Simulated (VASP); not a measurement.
# Ba3PbO (P4/mmm) in VASP: notebook

The runs below take Ba3PbO through single point, with PBEsol.

All numbers are computed with VASP 6.6.1; they aren't measurements. Logs are shortened: lines on timing, memory, paths and dates and some standing lists are left out, and cuts for length are marked.

### 1 The cell of the first run

Symmetry: P4/mmm, No. 123, tetragonal system. Conventional cell: a = 5.787 Å, b = 5.787 Å, c = 5.459 Å, α = 90.00°, β = 90.00°, γ = 90.00°. Ba (site symmetry mmm) has 2 O at 2.89 Å within 3.8 Å. Ba (site symmetry 4/mmm) has 2 O at 2.73 Å within 3.6 Å. Within 5.2 Å of Pb (site symmetry 4/mmm) lie 12 Ba at 3.98 to 4.09 Å and 8 O at 4.92 Å. Within 3.6 Å of O (site symmetry 4/mmm) lie 6 Ba at 2.73 to 2.89 Å.

### 2 Single point, PBEsol (strain +0.0600 x Voigt [1, 1, 0, 0, 0, 0])

INCAR reads:

```
PREC = Accurate ; ENCUT = 520
EDIFF = 1E-6 ; ISMEAR = 0
SIGMA = 0.15 ; LREAL = False
LASPH = True ; NELM = 80
ALGO = Normal ; ISIF = 2
LWAVE = False ; LCHARG = False
GGA = PS ; NBANDS = 33
```

KPOINTS reads:

```
Automatic mesh
0
Gamma
  10 10 10
```

POSCAR reads:

```
Ba3PbO
1.0
    5.7865400000      0.0000000000      0.0000000000
    0.0000000000      5.7865400000      0.0000000000
    0.0000000000      0.0000000000      5.4590000000
Ba Pb O
3 1 1
Direct
    0.0000000000      0.5000000000      0.5000000000
    0.5000000000      0.0000000000      0.5000000000
    0.5000000000      0.5000000000      0.0000000000
    0.0000000000      0.0000000000      0.0000000000
    0.5000000000      0.5000000000      0.5000000000
```

Potentials or basis: VASP PAW PBE potentials, release 64 (Ba_sv, Pb_d, O).

Run with:

```sh
cat potpaw_PBE.64/Ba_sv/POTCAR potpaw_PBE.64/Pb_d/POTCAR potpaw_PBE.64/O/POTCAR > POTCAR
mpirun -np 1 vasp_std > vasp.out
```

OUTCAR:

```text
PREC = Accurate
   ENCUT = 520
   EDIFF = 1E-6
   ISMEAR = 0
   LREAL = False
   LASPH = True
   NELM = 80
   ISIF = 2
   GGA = PS

 ion  position               nearest neighbor table
   1  0.000  0.500  0.500-   5 2.89   5 2.89   3 3.98   3 3.98   4 3.98   4 3.98   4 3.98   3 3.98
                             4 3.98   3 3.98   2 4.09   2 4.09   2 4.09   2 4.09
   2  0.500  0.000  0.500-   5 2.89   5 2.89   3 3.98   3 3.98   4 3.98   3 3.98   4 3.98   3 3.98
                             4 3.98   4 3.98   1 4.09   1 4.09   1 4.09   1 4.09
   3  0.500  0.500  0.000-   5 2.73   5 2.73   1 3.98   1 3.98   2 3.98   2 3.98   2 3.98   2 3.98
                             1 3.98   1 3.98   4 4.09   4 4.09   4 4.09   4 4.09
   4  0.000  0.000  0.000-   1 3.98   2 3.98   1 3.98   2 3.98   1 3.98   1 3.98   2 3.98   2 3.98
                             3 4.09   3 4.09   3 4.09   3 4.09
   5  0.500  0.500  0.500-   3 2.73   3 2.73   1 2.89   2 2.89   2 2.89   1 2.89

  LATTYP: Found a simple tetragonal cell.
 ALAT       =     5.7865400000
 C/A-ratio  =     0.9433962264

  Lattice vectors:

 A1 = (   5.7865400000,   0.0000000000,   0.0000000000)
 A2 = (   0.0000000000,   5.7865400000,   0.0000000000)
 A3 = (   0.0000000000,   0.0000000000,   5.4590000000)

Analysis of symmetry for initial positions (statically):
=====================================================================
 Subroutine PRICEL returns:
 Original cell was already a primitive cell.

 Routine SETGRP: Setting up the symmetry group for a
 simple tetragonal supercell.

 Subroutine GETGRP returns: Found 16 space group operations
 (whereof 16 operations were pure point group operations)
 out of a pool of 16 trial point group operations.

The static configuration has the point symmetry D_4h.

Analysis of symmetry for dynamics (positions and initial velocities):
=====================================================================
 Subroutine PRICEL returns:
 Original cell was already a primitive cell.

 Routine SETGRP: Setting up the symmetry group for a
 simple tetragonal supercell.

 Subroutine GETGRP returns: Found 16 space group operations
 (whereof 16 operations were pure point group operations)
 out of a pool of 16 trial point group operations.

The dynamic configuration has the point symmetry D_4h.

 Subroutine INISYM returns: Found 16 space group operations
 (whereof 16 operations are pure point group operations),
 and found     1 'primitive' translations

----------------------------------------------------------------------------------------

                                     Primitive cell

  volume of cell :     182.7894

  direct lattice vectors                    reciprocal lattice vectors
     5.786540000  0.000000000  0.000000000     0.172814843  0.000000000  0.000000000
     0.000000000  5.786540000  0.000000000     0.000000000  0.172814843  0.000000000
     0.000000000  0.000000000  5.459000000     0.000000000  0.000000000  0.183183733

  length of vectors
     5.786540000  5.786540000  5.459000000     0.172814843  0.172814843  0.183183733

  position of ions in fractional coordinates (direct lattice)
     0.000000000  0.500000000  0.500000000
     0.500000000  0.000000000  0.500000000
     0.500000000  0.500000000  0.000000000
     0.000000000  0.000000000  0.000000000
     0.500000000  0.500000000  0.500000000

  ion indices of the primitive-cell ions
   primitive index   ion index
                 1           1
                 2           2
                 3           3
                 4           4
                 5           5

----------------------------------------------------------------------------------------

 KPOINTS: Automatic mesh

Automatic generation of k-mesh.
 Grid dimensions read from file:
 generate k-points for:   10   10   10

 Generating k-lattice:

  Cartesian coordinates                     Fractional coordinates (reciprocal lattice)
     0.017281484  0.000000000  0.000000000     0.100000000  0.000000000  0.000000000
     0.000000000  0.017281484  0.000000000     0.000000000  0.100000000  0.000000000
     0.000000000  0.000000000  0.018318373     0.000000000  0.000000000  0.100000000

  Length of vectors
     0.017281484  0.017281484  0.018318373

  Shift w.r.t. Gamma in fractional coordinates (k-lattice)
     0.000000000  0.000000000  0.000000000

 Subroutine IBZKPT returns following result:
 ===========================================

 Found    126 irreducible k-points:

 Following reciprocal coordinates:
            Coordinates               Weight
  0.000000  0.000000  0.000000      1.000000
  0.100000  0.000000  0.000000      4.000000
  0.200000  0.000000  0.000000      4.000000
  0.300000  0.000000  0.000000      4.000000
  0.400000  0.000000  0.000000      4.000000
  0.500000  0.000000  0.000000      2.000000
[... 16 lines left out ...]
  0.100000  0.000000  0.100000      8.000000
  0.200000  0.000000  0.100000      8.000000
 [... further k-points ...]
   k-points           NKPTS =    126   k-points in BZ     NKDIM =    126   number of bands    NBANDS=     33
   number of dos      NEDOS =    301   number of ions     NIONS =      5
   total plane-waves  NPLWV =  96768
   dimension x,y,z NGX =    48 NGY =   48 NGZ =   42
   dimension x,y,z NGXF=    96 NGYF=   96 NGZF=   84
   ions per type =               3   1   1
   NGX,Y,Z   is equivalent  to a cutoff of  13.79, 13.79, 12.79 a.u.
   NGXF,Y,Z  is equivalent  to a cutoff of  27.58, 27.58, 25.58 a.u.
 SYSTEM =  unknown system
   PREC   = accura    normal or accurate (medium, high low for compatibility)
   ISTART =      0    job   : 0-new  1-cont  2-samecut
   ICHARG =      2    charge: 1-file 2-atom 10-const
   ISPIN  =      1    spin polarized calculation?
   LNONCOLLINEAR =      F non collinear calculations
   LSORBIT =      F    spin-orbit coupling
   LASPH  =      T    aspherical Exc in radial PAW
   ENCUT  =  520.0 eV  38.22 Ry    6.18 a.u.  10.76 10.76 10.15*2*pi/ulx,y,z
   NELM   =     80;   NELMIN=  2; NELMDL= -5     # of ELM steps
   EDIFF  = 0.1E-05   stopping-criterion for ELM
   LREAL  =      F    real-space projection
   EDIFFG = 0.1E-04   stopping-criterion for IOM
   NSW    =      0    number of steps for IOM
   IBRION =     -1    ionic relax: 0-MD 1-quasi-New 2-CG
   NFREE  =      0    steps in history (QN), initial steepest desc. (CG)
   ISIF   =      2    stress and relaxation
   ISYM   =      2    0-nonsym 1-usesym 2-fastsym
   POTIM  = 0.5000    time-step for ionic-motion
   TEBEG  =    0.0;   TEEND  =   0.0 temperature during run
   PSTRESS=    0.0 pullay stress
   NELECT =      50.0000    total number of electrons
   NUPDOWN=      -1.0000    fix difference up-down
   EMIN   =  10.00;   EMAX   =-10.00  energy-range for DOS
   EFERMI =   0.00;   METHOD = LEGACY
   ISMEAR =     0;   SIGMA  =   0.15  broadening in eV -4-tet -1-fermi 0-gaus
   EFERMI_NEDOS =   21; number of points for ismear=-14 and -15
   IALGO  =     38    algorithm
   IMIX   =      4    mixing-type and parameters
     AMIX     =   0.40;   BMIX     =  1.00
     AMIX_MAG =   1.60;   BMIX_MAG =  1.00
  volume/ion in A,a.u.               =      36.56       246.70
  Fermi-wavevector in a.u.,A,eV,Ry     =   1.062709  2.008229 15.365755  1.129351
  Thomas-Fermi vector in A             =   2.198169
   LORBIT       =      0    0 simple, 1 ext, 2 COOP (PROOUT), +10 PAW based schemes
   GGA     = PS    functional components
   LHFCALC =     F    Hartree Fock is set to
   AEXX    =    0.0000 exact exchange contribution
   IVDW    =     0    specifies the selected vdW correction
   LEPSILON=     F    determine dielectric tensor
   LRPA    =     F    only Hartree local field effects (RPA)
 non-spin polarized calculation
 Gauss-broadening in eV      SIGMA  =   0.15
  energy-cutoff  :      520.00
  volume of cell :      182.79
 maximum number of plane-waves:      4960
 NGX is ok and might be reduce to    48
   NGX = 21   NGY = 21   NGZ = 21

 number of electron      50.0000005 magnetization

 Free energy of the ion-electron system (eV)
  ---------------------------------------------------
  ext. energy  EPLUGINS =         0.00000000
  ---------------------------------------------------
  free energy    TOTEN  =       -22.35599528 eV

  energy without entropy =      -22.35145593  energy(sigma->0) =      -22.35372561

 E-fermi :   3.1195     XC(G=0):  -8.7983

 val. band max:        3.1095834325   @ k =   0.0000   0.0000   0.1000
 cond. band min:       3.1595385393   @ k =   0.1000   0.1000   0.0000
 fundamental gap:      0.0499551068
 Fermi energy:         3.1194639630

 k-point     1 :       0.0000    0.0000    0.0000
  band No.  band energies     occupation
      1     -25.4752      2.00000
      2     -25.3454      2.00000
      3     -25.2670      2.00000
      4     -14.2003      2.00000
      5     -12.7213      2.00000
      6     -12.7174      2.00000
[... 25 lines left out ...]
     32       5.8233      0.00000
     33       6.3323      0.00000

 k-point     2 :       0.1000    0.0000    0.0000
  band No.  band energies     occupation
      1     -25.4719      2.00000
      2     -25.3475      2.00000
      3     -25.2682      2.00000
      4     -14.2145      2.00000
      5     -12.7218      2.00000
      6     -12.7175      2.00000
[... 25 lines left out ...]
     32       5.8985      0.00000
     33       6.2407      0.00000

 k-point     3 :       0.2000    0.0000    0.0000
  band No.  band energies     occupation
      1     -25.4622      2.00000
      2     -25.3538      2.00000
      3     -25.2712      2.00000
      4     -14.2506      2.00000
      5     -12.7232      2.00000
      6     -12.7176      2.00000
[... 25 lines left out ...]
     32       5.9992      0.00000
     33       6.0546      0.00000

 k-point     4 :       0.3000    0.0000    0.0000
  band No.  band energies     occupation
      1     -25.4477      2.00000
      2     -25.3645      2.00000
      3     -25.2747      2.00000
      4     -14.2933      2.00000
      5     -12.7249      2.00000
      6     -12.7182      2.00000
[... 673 lines left out ...]
     32       5.9077      0.00000
     33       6.4048      0.00000

 k-point    23 :       0.1000    0.0000    0.1000
  band No.  band energies     occupation
      1     -25.4685      2.00000
      2     -25.3474      2.00000
      3     -25.2712      2.00000
      4     -14.2427      2.00000
      5     -12.7218      2.00000
      6     -12.7181      2.00000
[... 25 lines left out ...]
     32       5.9770      0.00000
     33       6.3378      0.00000

 k-point    24 :       0.2000    0.0000    0.1000
  band No.  band energies     occupation
      1     -25.4591      2.00000
      2     -25.3537      2.00000
      3     -25.2739      2.00000
      4     -14.2786      2.00000
      5     -12.7231      2.00000
      6     -12.7185      2.00000
[... 25 lines left out ...]
     32       6.1253      0.00000
     33       6.1330      0.00000

 [... further k-points ...]
[... 5 lines left out ...]
  --------------------------------------------------------------------------------------
  -------------------------------------------------------------------------------------
  Total       -4.6948654     -4.6948654     -2.4521134      0.0000000     -0.0000000      0.0000000
  in kB      -41.1512201    -41.1512201    -21.4931525      0.0000000     -0.0000000      0.0000000
  external PRESSURE =     -34.5985309 kB  Pullay stress =       0.0000000 kB

 VOLUME and BASIS-vectors are now :
 -----------------------------------------------------------------------------
  energy-cutoff  :      520.00
  volume of cell :      182.79
      direct lattice vectors                 reciprocal lattice vectors
     5.786540000  0.000000000  0.000000000     0.172814843  0.000000000  0.000000000
     0.000000000  5.786540000  0.000000000     0.000000000  0.172814843  0.000000000
     0.000000000  0.000000000  5.459000000     0.000000000  0.000000000  0.183183733

 POSITION                                       TOTAL-FORCE (eV/Angst)
 -----------------------------------------------------------------------------------
      0.00000      2.89327      2.72950         0.000000      0.000000      0.000000
      2.89327      0.00000      2.72950         0.000000      0.000000      0.000000
      2.89327      2.89327      0.00000         0.000000      0.000000      0.000000
      0.00000      0.00000      0.00000         0.000000      0.000000      0.000000
      2.89327      2.89327      2.72950         0.000000      0.000000      0.000000
 -----------------------------------------------------------------------------------
    total drift:                                0.000000     -0.000000     -0.000000

  FREE ENERGIE OF THE ION-ELECTRON SYSTEM (eV)
  ---------------------------------------------------
  free  energy   TOTEN  =       -22.3559952822 eV

  energy  without entropy=      -22.3514559288  energy(sigma->0) =      -22.35372561
```

It took 7.4 min on 1 thread of AMD EPYC 9R45 (Zen 5), shared host; peak memory 0.78 GiB.

Results:

* Free energy: -22.3560 eV
* Pressure: -3.5 GPa
* Band gap on the k mesh: zero (bands 25 and 26 overlap by 0.16 eV)

Levels at points of the mesh, in eV from the Fermi level:
```
           k point  band 23  band 24  band 25  band 26  band 27  band 28
(0.00, 0.00, 0.00)    -0.23    -0.12     0.13     0.24     0.24     0.34
(0.50, 0.00, 0.00)    -2.09    -0.61    -0.36     0.56     1.05     1.73
(0.50, 0.50, 0.00)    -1.35    -1.35    -0.78     1.58     1.58     1.86
(0.00, 0.00, 0.50)    -2.02    -0.66    -0.66     0.61     1.17     1.47
(0.50, 0.00, 0.50)    -1.22    -1.22    -1.04     1.40     1.88     1.95
(0.50, 0.50, 0.50)    -0.28    -0.26    -0.26     0.50     0.91     0.91
```

Caveat: the cell differs from its parent crystal (strain +0.0600 x Voigt [1, 1, 0, 0, 0, 0]); the cell stands under tension; the PAW data sets were made with another functional, which shifts forces and pressure a little; spin-orbit coupling is left out, which moves the levels of the heavy elements.

### 3 Single point, PBEsol (strain +0.0525 x Voigt [1, 1, 0, 0, 0, 0])

INCAR reads:

```
SYSTEM = Ba3PbO
PREC = Accurate
ENCUT = 520
EDIFF = 1E-6
ISMEAR = 0
SIGMA = 0.15
LREAL = .False.
LASPH = .True.
NELM = 60
ALGO = Normal
ISIF = 2
LWAVE = .False.
LCHARG = .True.
GGA = PS
LELF = .True.
LVHAR = .True.
NBANDS = 33
```

KPOINTS reads:

```
Automatic mesh
0
Gamma
  10 10 10
  0 0 0
```

Edit POSCAR of step 2 so:

```diff
@@ -2,4 +2,4 @@
 1.0
-    5.7865400000      0.0000000000      0.0000000000
-    0.0000000000      5.7865400000      0.0000000000
+    5.7455975000      0.0000000000      0.0000000000
+    0.0000000000      5.7455975000      0.0000000000
     0.0000000000      0.0000000000      5.4590000000
```

Potentials or basis: VASP PAW PBE potentials, release 64 (Ba_sv, Pb_d, O).

Run with:

```sh
cat potpaw_PBE.64/Ba_sv/POTCAR potpaw_PBE.64/Pb_d/POTCAR potpaw_PBE.64/O/POTCAR > POTCAR
mpirun -np 1 vasp_std > vasp.out
```

It took 19 min on 1 thread of Intel Xeon Platinum 8259CL at 2.50GHz (Skylake/Cascade Lake), shared host; peak memory 0.8 GiB.

Results (log left out):

* Free energy: -22.4189 eV
* Pressure: -3.2 GPa
* Band gap on the k mesh: zero (bands 25 and 26 overlap by 0.15 eV)

Stress tensor (GPa, compression positive):
```
-3.78  0.00  0.00
 0.00 -3.78  0.00
 0.00  0.00 -1.95
```

Levels at points of the mesh, in eV from the Fermi level:
| k point | band 22 | band 23 | band 24 | band 25 | band 26 | band 27 | band 28 | band 29 |
| --- | --- | --- | --- | --- | --- | --- | --- | --- |
| (0.00, 0.00, 0.00) | -2.43 | -0.22 | -0.11 | 0.13 | 0.23 | 0.23 | 0.37 | 0.37 |
| (0.50, 0.00, 0.00) | -2.50 | -2.10 | -0.61 | -0.39 | 0.55 | 1.08 | 1.77 | 1.78 |
| (0.50, 0.50, 0.00) | -2.59 | -1.34 | -1.34 | -0.82 | 1.60 | 1.60 | 1.93 | 2.14 |
| (0.00, 0.00, 0.50) | -2.84 | -2.04 | -0.66 | -0.66 | 0.59 | 1.19 | 1.54 | 2.14 |
| (0.50, 0.00, 0.50) | -2.94 | -1.23 | -1.23 | -1.05 | 1.44 | 1.86 | 1.98 | 1.99 |
| (0.50, 0.50, 0.50) | -4.00 | -0.26 | -0.24 | -0.24 | 0.55 | 0.91 | 0.91 | 1.76 |

Caveat: the cell differs from its parent crystal (strain +0.0525 x Voigt [1, 1, 0, 0, 0, 0]); the cell stands under tension; the PAW data sets were made with another functional, which shifts forces and pressure a little; spin-orbit coupling is left out, which moves the levels of the heavy elements.
